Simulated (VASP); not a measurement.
# ScB2 (P6/mmm) in VASP: notebook

The runs below take ScB2 through single point, with r2SCAN.

All numbers are computed with VASP 6.6.1; they aren't measurements. Logs are shortened: lines on timing, memory, paths and dates and some standing lists are left out, and cuts for length are marked.

### 1 The cell of the first run

The structure is hexagonal, space group P6/mmm (No. 191). The conventional cell has a = 3.150 Å, b = 3.150 Å, c = 3.520 Å, α = 90.00°, β = 90.00°, γ = 120.00°. Within 3.3 Å of Sc (site symmetry 6/mmm) lie 12 B at 2.53 Å and 6 Sc at 3.15 Å. B (site symmetry -6m2) has 3 B at 1.82 Å within 2.4 Å.

### 2 Single point, r2SCAN

File POSCAR:

```
ScB2
1.0
    3.1500000000      0.0000000000      0.0000000000
   -1.5750000000      2.7279800219      0.0000000000
    0.0000000000      0.0000000000      3.5200000000
Sc B
1 2
Direct
    0.0000000000      0.0000000000      0.0000000000
    0.3333333333      0.6666666667      0.5000000000
    0.6666666667      0.3333333333      0.5000000000
```

File INCAR.step1:

```
PREC     = Accurate       # precision mode
ENCUT    = 520            # plane-wave cutoff, eV
ISMEAR   = 0              # smearing method
SIGMA    = 0.1            # smearing width, eV
LREAL    = False          # projectors in reciprocal space
LASPH    = True           # aspherical terms in the spheres
NELM     = 80             # most SCF steps
NBANDS   = 16             # bands
GGA      = PE             # functional
ALGO     = Normal         # electronic algorithm
EDIFF    = 1E-4           # SCF threshold, eV
LWAVE    = True           # write WAVECAR
LCHARG   = False          # write CHGCAR
```

File INCAR.step2:

```
PREC     = Accurate       # precision mode
ENCUT    = 520            # plane-wave cutoff, eV
EDIFF    = 1E-7           # SCF threshold, eV
ISMEAR   = 0              # smearing method
SIGMA    = 0.1            # smearing width, eV
LREAL    = False          # projectors in reciprocal space
LASPH    = True           # aspherical terms in the spheres
NELM     = 80             # most SCF steps
ALGO     = Normal         # electronic algorithm
ISIF     = 2              # what is computed and relaxed
LWAVE    = False          # write WAVECAR
LCHARG   = False          # write CHGCAR
METAGGA  = R2SCAN         # meta-GGA
LMIXTAU  = True         
NBANDS   = 16             # bands
ISTART   = 1
```

File KPOINTS:

```
regular mesh
0
Gamma
  6 6 6
```

Potentials or basis: VASP PAW PBE potentials, release 64 (Sc_sv, B).

Started as:

```console
cat potpaw_PBE.64/Sc_sv/POTCAR potpaw_PBE.64/B/POTCAR > POTCAR
cp INCAR.step1 INCAR
mpirun -np 1 vasp_std > vasp.out
cp INCAR.step2 INCAR
mpirun -np 1 vasp_std > vasp.out
```

OUTCAR:

```text
PREC = Accurate
   ENCUT = 520
   EDIFF = 1E-7
   ISMEAR = 0
   LREAL = False
   LASPH = True
   NELM = 80
   ISIF = 2
   METAGGA = R2SCAN
   ISTART = 1

 ion  position               nearest neighbor table
   1  0.000  0.000  0.000-   2 2.53   3 2.53   2 2.53   3 2.53   2 2.53   2 2.53   3 2.53   3 2.53
                             3 2.53   3 2.53   2 2.53   2 2.53
   2  0.333  0.667  0.500-   3 1.82   3 1.82   3 1.82   1 2.53   1 2.53   1 2.53   1 2.53   1 2.53
                             1 2.53
   3  0.667  0.333  0.500-   2 1.82   2 1.82   2 1.82   1 2.53   1 2.53   1 2.53   1 2.53   1 2.53
                             1 2.53

  LATTYP: Found a hexagonal cell.
 ALAT       =     3.1500000000
 C/A-ratio  =     1.1174603175

  Lattice vectors:

 A1 = (   3.1500000000,   0.0000000000,   0.0000000000)
 A2 = (  -1.5750000000,   2.7279800219,   0.0000000000)
 A3 = (   0.0000000000,   0.0000000000,   3.5200000000)

Analysis of symmetry for initial positions (statically):
=====================================================================
 Subroutine PRICEL returns:
 Original cell was already a primitive cell.

 Routine SETGRP: Setting up the symmetry group for a
 hexagonal supercell.

 Subroutine GETGRP returns: Found 24 space group operations
 (whereof 24 operations were pure point group operations)
 out of a pool of 24 trial point group operations.

The static configuration has the point symmetry D_6h.

Analysis of symmetry for dynamics (positions and initial velocities):
=====================================================================
 Subroutine PRICEL returns:
 Original cell was already a primitive cell.

 Routine SETGRP: Setting up the symmetry group for a
 hexagonal supercell.

 Subroutine GETGRP returns: Found 24 space group operations
 (whereof 24 operations were pure point group operations)
 out of a pool of 24 trial point group operations.

The dynamic configuration has the point symmetry D_6h.

 Subroutine INISYM returns: Found 24 space group operations
 (whereof 24 operations are pure point group operations),
 and found     1 'primitive' translations

----------------------------------------------------------------------------------------

                                     Primitive cell

  volume of cell :      30.2478

  direct lattice vectors                    reciprocal lattice vectors
     3.150000000  0.000000000  0.000000000     0.317460317  0.183285800  0.000000000
    -1.575000000  2.727980022  0.000000000     0.000000000  0.366571599  0.000000000
[... 85 lines left out ...]
   ENCUT  =  520.0 eV  38.22 Ry    6.18 a.u.   5.86  5.86  6.54*2*pi/ulx,y,z
   NELM   =     80;   NELMIN=  2; NELMDL=  0     # of ELM steps
   EDIFF  = 0.1E-06   stopping-criterion for ELM
   LREAL  =      F    real-space projection
   EDIFFG = 0.1E-05   stopping-criterion for IOM
   NSW    =      0    number of steps for IOM
   IBRION =     -1    ionic relax: 0-MD 1-quasi-New 2-CG
   NFREE  =      0    steps in history (QN), initial steepest desc. (CG)
   ISIF   =      2    stress and relaxation
   ISYM   =      2    0-nonsym 1-usesym 2-fastsym
   POTIM  = 0.5000    time-step for ionic-motion
   TEBEG  =    0.0;   TEEND  =   0.0 temperature during run
   PSTRESS=    0.0 pullay stress
   NELECT =      17.0000    total number of electrons
   NUPDOWN=      -1.0000    fix difference up-down
   EMIN   =  10.00;   EMAX   =-10.00  energy-range for DOS
   EFERMI =   0.00;   METHOD = LEGACY
   ISMEAR =     0;   SIGMA  =   0.10  broadening in eV -4-tet -1-fermi 0-gaus
   EFERMI_NEDOS =   21; number of points for ismear=-14 and -15
   IALGO  =     38    algorithm
   IMIX   =      4    mixing-type and parameters
     AMIX     =   0.40;   BMIX     =  1.00
     AMIX_MAG =   1.60;   BMIX_MAG =  1.00
  volume/ion in A,a.u.               =      10.08        68.04
  Fermi-wavevector in a.u.,A,eV,Ry     =   1.351013  2.553045 24.833861  1.825237
  Thomas-Fermi vector in A             =   2.478470
   LORBIT       =      0    0 simple, 1 ext, 2 COOP (PROOUT), +10 PAW based schemes
   METAGGA = R2SCAN    functional components
   LHFCALC =     F    Hartree Fock is set to
   AEXX    =    0.0000 exact exchange contribution
   IVDW    =     0    specifies the selected vdW correction
   LEPSILON=     F    determine dielectric tensor
   LRPA    =     F    only Hartree local field effects (RPA)
 non-spin polarized calculation
 Gauss-broadening in eV      SIGMA  =   0.10
  energy-cutoff  :      520.00
  volume of cell :       30.25
 maximum number of plane-waves:       831
 NGX is ok and might be reduce to    24
   NGX = 11   NGY = 11   NGZ = 13

 number of electron      17.0000002 magnetization

 Free energy of the ion-electron system (eV)
  ---------------------------------------------------
  ext. energy  EPLUGINS =         0.00000000
  ---------------------------------------------------
  free energy    TOTEN  =       -28.73171846 eV

  energy without entropy =      -28.71749783  energy(sigma->0) =      -28.72460814

 E-fermi :   6.0710     XC(G=0): -12.6777

 val. band max:        6.0682015705   @ k =   0.1667   0.1667   0.5000
 cond. band min:       6.0816632015   @ k =   0.3333   0.1667   0.1667
 fundamental gap:      0.0134616310
 Fermi energy:         6.0710280563

 k-point     1 :       0.0000    0.0000    0.0000
  band No.  band energies     occupation
      1     -44.3216      2.00000
      2     -22.0806      2.00000
      3     -21.7757      2.00000
      4     -21.7756      2.00000
      5      -6.3837      2.00000
      6       4.2666      2.00000
[... 433 lines left out ...]
      3     -22.1336      2.00000
      4     -21.8434      2.00000
      5      -3.7136      2.00000
      6       1.0947      2.00000
[... 8 lines left out ...]
     15      14.5060      0.00000
     16      19.6485      0.00000

 [... further k-points ...]
[... 5 lines left out ...]
  --------------------------------------------------------------------------------------
  -------------------------------------------------------------------------------------
  Total       -0.1469576     -0.1469576      0.3769492      0.0000000     -0.0000000      0.0000000
  in kB       -7.7840982     -7.7840982     19.9663624      0.0000000     -0.0000000      0.0000000
  external PRESSURE =       1.4660553 kB  Pullay stress =       0.0000000 kB

 VOLUME and BASIS-vectors are now :
 -----------------------------------------------------------------------------
  energy-cutoff  :      520.00
  volume of cell :       30.25
      direct lattice vectors                 reciprocal lattice vectors
     3.150000000  0.000000000  0.000000000     0.317460317  0.183285800  0.000000000
    -1.575000000  2.727980022  0.000000000     0.000000000  0.366571599  0.000000000
     0.000000000  0.000000000  3.520000000     0.000000000  0.000000000  0.284090909

 POSITION                                       TOTAL-FORCE (eV/Angst)
 -----------------------------------------------------------------------------------
      0.00000      0.00000      0.00000         0.000000      0.000000      0.000000
     -0.00000      1.81865      1.76000         0.000000      0.000000      0.000000
      1.57500      0.90933      1.76000        -0.000000      0.000000     -0.000000
 -----------------------------------------------------------------------------------
    total drift:                               -0.000000      0.000000     -0.000000

  FREE ENERGIE OF THE ION-ELECTRON SYSTEM (eV)
  ---------------------------------------------------
  free  energy   TOTEN  =       -28.7317184563 eV

  energy  without entropy=      -28.7174978262  energy(sigma->0) =      -28.72460814
```

OSZICAR.step1:

```text
N       E                     dE             d eps       ncg     rms          rms(c)
DAV:   1     0.997836528783E+02    0.99784E+02   -0.72659E+03   912   0.107E+03
DAV:   2    -0.214443736496E+02   -0.12123E+03   -0.11569E+03   928   0.310E+02
DAV:   3    -0.256777980546E+02   -0.42334E+01   -0.40672E+01  1368   0.627E+01
DAV:   4    -0.257391540319E+02   -0.61356E-01   -0.61347E-01  1000   0.671E+00
DAV:   5    -0.257401813518E+02   -0.10273E-02   -0.10270E-02  1400   0.789E-01    0.117E+01
DAV:   6    -0.222432794706E+02    0.34969E+01   -0.69923E+00  1400   0.296E+01    0.422E+00
DAV:   7    -0.221724266073E+02    0.70853E-01   -0.54051E-01  1352   0.552E+00    0.221E+00
DAV:   8    -0.221802044554E+02   -0.77778E-02   -0.15946E-01  1344   0.568E+00    0.108E+00
DAV:   9    -0.221603137414E+02    0.19891E-01   -0.90141E-02  1320   0.414E+00    0.318E-01
DAV:  10    -0.221574799528E+02    0.28338E-02   -0.80482E-03  1376   0.123E+00    0.745E-02
DAV:  11    -0.221574454634E+02    0.34489E-04   -0.19634E-04   912   0.178E-01
   1 F= -.22157445E+02 E0= -.22151140E+02  d E =-.126104E-01
```

It took 86 s on 1 thread of Intel Xeon 8259CL, shared host; peak memory 0.15 GiB.

Results:

- Free energy: -28.7317 eV
- Pressure: 0.1 GPa
- Band gap on the k mesh: zero (an odd number of electrons rules out a gap without spin polarisation)

Stress tensor (GPa, compression positive):
```
-0.78  0.00  0.00
 0.00 -0.78  0.00
 0.00  0.00  2.00
```

Caveat: the k points lie up to 0.38 Å⁻¹ apart, too coarse for converged energies and pressures of a metal; the PAW data sets were made with another functional, which shifts forces and pressure a little.

### 3 Single point, r2SCAN (9.45 Å³/atom)

This run uses another cell than the first one, of 9.45 Å³/atom.

File POSCAR:

```
ScB2
1.0
    3.0841724691      0.0000000000      0.0000000000
   -1.5420862345      2.6709717079      0.0000000000
    0.0000000000      0.0000000000      3.4410804846
Sc B
1 2
Direct
    0.0000000000      0.0000000000      0.0000000000
    0.3333333333      0.6666666667      0.5000000000
    0.6666666667      0.3333333333      0.5000000000
```

File INCAR.step1:

```
  PREC = Accurate
  ENCUT = 520
  ISMEAR = 0
  SIGMA = 0.1
  LREAL = False
  LASPH = True
  NELM = 100
  NBANDS = 16
  GGA = PE
  ALGO = Normal
  EDIFF = 1E-4
  LWAVE = True
  LCHARG = False
```

File INCAR.step2:

```
  PREC = Accurate
  ENCUT = 520
  EDIFF = 1E-6
  ISMEAR = 0
  SIGMA = 0.1
  LREAL = False
  LASPH = True
  NELM = 100
  ALGO = Normal
  ISIF = 2
  LWAVE = False
  LCHARG = True
  METAGGA = R2SCAN
  LMIXTAU = True
  LELF = True
  LVHAR = True
  NBANDS = 16
  ISTART = 1
```

File KPOINTS:

```
regular mesh
0
Gamma
  15 15 12
```

Potentials or basis: VASP PAW PBE potentials, release 64 (Sc_sv, B).

Started as:

```console
cat potpaw_PBE.64/Sc_sv/POTCAR potpaw_PBE.64/B/POTCAR > POTCAR
cp INCAR.step1 INCAR
mpirun -np 1 vasp_std > vasp.out
cp INCAR.step2 INCAR
mpirun -np 1 vasp_std > vasp.out
```

It took 5.6 min on 1 thread of Intel Xeon 8259CL, shared host; peak memory 0.21 GiB.

The run converged. Its results:

```
Free energy            : -28.6614 eV
Pressure               : 14.7 GPa
Band gap on the k mesh : zero (an odd number of electrons rules out a gap without spin polarisation)
```

Stress tensor (GPa, compression positive):
```
14.54  0.00  0.00
 0.00 14.54  0.00
 0.00  0.00 14.97
```

Levels at points of the mesh, in eV from the Fermi level:
| k point | band 5 | band 6 | band 7 | band 8 | band 9 | band 10 | band 11 | band 12 |
| --- | --- | --- | --- | --- | --- | --- | --- | --- |
| (0.00, 0.00, 0.00) | -12.76 | -1.78 | -1.03 | -1.03 | -0.34 | 4.57 | 4.57 | 5.49 |
| (0.00, 0.00, 0.50) | -11.02 | -6.36 | 0.47 | 0.47 | 2.16 | 2.16 | 2.73 | 2.73 |

Caveat: the cell stands under pressure; the PAW data sets were made with another functional, which shifts forces and pressure a little.
